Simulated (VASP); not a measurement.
# CuPdO2 (Pmmm) in VASP: further runs

The runs below take CuPdO2 through single point, with PBEsol.

Program: VASP 6.6.1. These are calculated values, not measurements. Logs are shortened: lines on timing, memory, paths and dates and some standing lists are left out, and cuts for length are marked.

## 1. The cell of the first run

The structure is orthorhombic, space group Pmmm (No. 47). Conventional cell: a = 2.937 Å, b = 3.020 Å, c = 5.265 Å, α = 90.00°, β = 90.00°, γ = 90.00°. Cu (site symmetry mmm) has 4 O at 1.94 Å within 2.6 Å. Within 2.7 Å of Pd (site symmetry mmm) lie 4 O at 2.04 Å. Within 2.6 Å of O (site symmetry mm2) lie 2 Cu at 1.94 Å and 2 Pd at 2.04 Å and 1 O at 2.53 Å.

## 2. Single point, PBEsol

INCAR

```
SYSTEM = CuPdO2
PREC = Accurate
ENCUT = 520
EDIFF = 1E-7
ISMEAR = 1
SIGMA = 0.1
LREAL = .FALSE.
LASPH = .TRUE.
NELM = 100
ALGO = Normal
ISIF = 2
LWAVE = .FALSE.
LCHARG = .TRUE.
GGA = PS
LELF = .TRUE.
LVHAR = .TRUE.
NBANDS = 24
```

KPOINTS

```
Automatic mesh
0
G
  7 7 4
  0 0 0
```

POSCAR

```
CuPdO2
1.0
    2.9368750000      0.0000000000      0.0000000000
    0.0000000000      3.0198960000      0.0000000000
    0.0000000000      0.0000000000      5.2650910000
Cu Pd O
1 1 2
Direct
    0.5000000000      0.5000000000      0.5000000000
    0.0000000000      0.0000000000      0.0000000000
    0.0000000000      0.5000000000      0.7404890000
    0.0000000000      0.5000000000      0.2595110000
```

Potentials or basis: VASP PAW PBE potentials, release 64 (Cu, Pd, O).

Launch:

```sh
cat potpaw_PBE.64/Cu/POTCAR potpaw_PBE.64/Pd/POTCAR potpaw_PBE.64/O/POTCAR > POTCAR
mpirun -np 1 vasp_std > vasp.out
```

OUTCAR:

```text
SYSTEM = CuPdO2
   PREC = Accurate
   ENCUT = 520
   EDIFF = 1E-7
   ISMEAR = 1
   LREAL = .FALSE.
   LASPH = .TRUE.
   NELM = 100
   ISIF = 2
   GGA = PS

 ion  position               nearest neighbor table
   1  0.500  0.500  0.500-   3 1.94   4 1.94   3 1.94   4 1.94
   2  0.000  0.000  0.000-   3 2.04   4 2.04   3 2.04   4 2.04
   3  0.000  0.500  0.740-   1 1.94   1 1.94   2 2.04   2 2.04
   4  0.000  0.500  0.260-   1 1.94   1 1.94   2 2.04   2 2.04

  LATTYP: Found a simple orthorhombic cell.
 ALAT       =     2.9368750000
 B/A-ratio  =     1.0282684827
 C/A-ratio  =     1.7927528410

  Lattice vectors:

 A1 = (   2.9368750000,   0.0000000000,   0.0000000000)
 A2 = (   0.0000000000,   3.0198960000,   0.0000000000)
 A3 = (   0.0000000000,   0.0000000000,   5.2650910000)

Analysis of symmetry for initial positions (statically):
=====================================================================
 Subroutine PRICEL returns:
 Original cell was already a primitive cell.

 Routine SETGRP: Setting up the symmetry group for a
 simple orthorhombic supercell.

 Subroutine GETGRP returns: Found  8 space group operations
 (whereof  8 operations were pure point group operations)
 out of a pool of  8 trial point group operations.

The static configuration has the point symmetry D_2h.

Analysis of symmetry for dynamics (positions and initial velocities):
=====================================================================
 Subroutine PRICEL returns:
 Original cell was already a primitive cell.

 Routine SETGRP: Setting up the symmetry group for a
 simple orthorhombic supercell.

 Subroutine GETGRP returns: Found  8 space group operations
 (whereof  8 operations were pure point group operations)
 out of a pool of  8 trial point group operations.

The dynamic configuration has the point symmetry D_2h.

 Subroutine INISYM returns: Found  8 space group operations
 (whereof  8 operations are pure point group operations),
 and found     1 'primitive' translations

----------------------------------------------------------------------------------------

                                     Primitive cell

  volume of cell :      46.6964

  direct lattice vectors                    reciprocal lattice vectors
     2.936875000  0.000000000  0.000000000     0.340497978  0.000000000  0.000000000
     0.000000000  3.019896000  0.000000000     0.000000000  0.331137231  0.000000000
     0.000000000  0.000000000  5.265091000     0.000000000  0.000000000  0.189930241
[... 88 lines left out ...]
   EDIFF  = 0.1E-06   stopping-criterion for ELM
   LREAL  =      F    real-space projection
   EDIFFG = 0.1E-05   stopping-criterion for IOM
   NSW    =      0    number of steps for IOM
   IBRION =     -1    ionic relax: 0-MD 1-quasi-New 2-CG
   NFREE  =      0    steps in history (QN), initial steepest desc. (CG)
   ISIF   =      2    stress and relaxation
   ISYM   =      2    0-nonsym 1-usesym 2-fastsym
   POTIM  = 0.5000    time-step for ionic-motion
   TEBEG  =    0.0;   TEEND  =   0.0 temperature during run
   PSTRESS=    0.0 pullay stress
   NELECT =      33.0000    total number of electrons
   NUPDOWN=      -1.0000    fix difference up-down
   EMIN   =  10.00;   EMAX   =-10.00  energy-range for DOS
   EFERMI =   0.00;   METHOD = LEGACY
   ISMEAR =     1;   SIGMA  =   0.10  broadening in eV -4-tet -1-fermi 0-gaus
   EFERMI_NEDOS =   21; number of points for ismear=-14 and -15
   IALGO  =     38    algorithm
   IMIX   =      4    mixing-type and parameters
     AMIX     =   0.40;   BMIX     =  1.00
     AMIX_MAG =   1.60;   BMIX_MAG =  1.00
  volume/ion in A,a.u.               =      11.67        78.78
  Fermi-wavevector in a.u.,A,eV,Ry     =   1.458204  2.755607 28.930880  2.126360
  Thomas-Fermi vector in A             =   2.574916
   LORBIT       =      0    0 simple, 1 ext, 2 COOP (PROOUT), +10 PAW based schemes
   GGA     = PS    functional components
   LHFCALC =     F    Hartree Fock is set to
   AEXX    =    0.0000 exact exchange contribution
   IVDW    =     0    specifies the selected vdW correction
   LEPSILON=     F    determine dielectric tensor
   LRPA    =     F    only Hartree local field effects (RPA)
 non-spin polarized calculation
 Methfessel and Paxton  Order N= 1 SIGMA  =   0.10
  energy-cutoff  :      520.00
  volume of cell :       46.70
 maximum number of plane-waves:      1280
 NGX is ok and might be reduce to    24
   NGX = 11   NGY = 11   NGZ = 19

 number of electron      33.0000004 magnetization

 Free energy of the ion-electron system (eV)
  ---------------------------------------------------
  ext. energy  EPLUGINS =         0.00000000
  ---------------------------------------------------
  free energy    TOTEN  =       -22.90155459 eV

  energy without entropy =      -22.90177028  energy(sigma->0) =      -22.90162648

 E-fermi :   6.0672     XC(G=0): -11.8821

 val. band max:        6.0657323588   @ k =   0.2857   0.4286   0.5000
 cond. band min:       6.0829986113   @ k =   0.1429   0.2857   0.5000
 fundamental gap:      0.0172662525
 Fermi energy:         6.0671909401

 k-point     1 :       0.0000    0.0000    0.0000
  band No.  band energies     occupation
      1     -14.0321      2.00000
      2     -12.7353      2.00000
      3      -2.6238      2.00000
      4      -0.5962      2.00000
      5       0.1845      2.00000
      6       1.8583      2.00000
[... 637 lines left out ...]
     23      17.7535      0.00000
     24      18.7708      0.00000

 [... further k-points ...]

------------------------ aborting loop because EDIFF is reached ----------------------------------------

  FORCE on cell =-STRESS in cart. coord.  units (eV):
  Direction    XX          YY          ZZ          XY          YZ          ZX
  --------------------------------------------------------------------------------------
  -------------------------------------------------------------------------------------
  Total       -0.2810942     -0.7563773     -1.0683641      0.0000000      0.0000000      0.0000000
  in kB       -9.6444867    -25.9516941    -36.6561239      0.0000000      0.0000000      0.0000000
  external PRESSURE =     -24.0841016 kB  Pullay stress =       0.0000000 kB

 VOLUME and BASIS-vectors are now :
 -----------------------------------------------------------------------------
  energy-cutoff  :      520.00
  volume of cell :       46.70
      direct lattice vectors                 reciprocal lattice vectors
     2.936875000  0.000000000  0.000000000     0.340497978  0.000000000  0.000000000
     0.000000000  3.019896000  0.000000000     0.000000000  0.331137231  0.000000000
     0.000000000  0.000000000  5.265091000     0.000000000  0.000000000  0.189930241

 POSITION                                       TOTAL-FORCE (eV/Angst)
 -----------------------------------------------------------------------------------
      1.46844      1.50995      2.63255         0.000000     -0.000000      0.000000
      0.00000      0.00000      0.00000         0.000000     -0.000000      0.000000
      0.00000      1.50995      3.89874        -0.000000     -0.000000      0.180716
      0.00000      1.50995      1.36635         0.000000      0.000000     -0.180716
 -----------------------------------------------------------------------------------
    total drift:                                0.000000      0.000000     -0.000000

  FREE ENERGIE OF THE ION-ELECTRON SYSTEM (eV)
  ---------------------------------------------------
  free  energy   TOTEN  =       -22.9015545888 eV

  energy  without entropy=      -22.9017702765  energy(sigma->0) =      -22.90162648
```

OSZICAR:

```text
N       E                     dE             d eps       ncg     rms          rms(c)
DAV:   1     0.275455217456E+03    0.27546E+03   -0.15644E+04  2368   0.173E+03
DAV:   2    -0.303566000712E+01   -0.27849E+03   -0.25300E+03  2512   0.389E+02
DAV:   3    -0.272443805329E+02   -0.24209E+02   -0.22953E+02  2784   0.118E+02
[... 15 lines left out ...]
DAV:  19    -0.229015593185E+02    0.94307E-05   -0.14461E-05  3640   0.804E-02    0.292E-02
DAV:  20    -0.229015552045E+02    0.41139E-05   -0.10187E-05  3288   0.123E-01    0.114E-02
DAV:  21    -0.229015547123E+02    0.49227E-06   -0.36495E-06  3352   0.661E-02    0.454E-03
DAV:  22    -0.229015545914E+02    0.12088E-06   -0.12754E-07  1472   0.123E-02    0.707E-04
DAV:  23    -0.229015545888E+02    0.26162E-08   -0.57743E-08  1184   0.231E-03
   1 F= -.22901555E+02 E0= -.22901626E+02  d E =0.215688E-03
```

stdout:

```text
POSCAR found type information on POSCAR CuPdO
 POSCAR found :  3 types and       4 ions
 scaLAPACK will be used
 -----------------------------------------------------------------------------
|                                                                             |
|                                                                             |
|     You enforced a specific xc type in the INCAR file but a different       |
|     I HOPE YOU KNOW WHAT YOU ARE DOING!                                     |
|                                                                             |
 -----------------------------------------------------------------------------

 LDA part: xc-table for (Slater+PW92), standard interpolation
 POSCAR, INCAR and KPOINTS ok, starting setup
 FFT: planning ... GRIDC
 FFT: planning ... GRID_SOFT
 FFT: planning ... GRID
 WAVECAR not read
 entering main loop
```

It took 2.4 min on 1 thread of AMD EPYC 7R13, shared host; peak memory 0.17 GiB.

Results:

```yaml
Free_energy: -22.9016 eV
Pressure: -2.4 GPa
Largest_force: 0.181 eV/Å
Band_gap_on_the_k_mesh: zero (an odd number of electrons rules out a gap without spin polarisation)
```

Forces on the atoms (eV/Å):
```
Cu   0.000  0.000  0.000
Pd   0.000  0.000  0.000
O    0.000  0.000  0.181
O    0.000  0.000 -0.181
```

Stress tensor (GPa, compression positive):
```
-0.96  0.00  0.00
 0.00 -2.60  0.00
 0.00  0.00 -3.67
```

Caveat: the PAW data sets were made with another functional, which shifts forces and pressure a little; an odd number of electrons without spin polarisation forces a metal; a magnetic or distorted state may lie lower; semilocal functionals often make such compounds metallic where correlation or magnetic order opens a gap, which also shifts bond lengths.

[end of part 1 of 2]
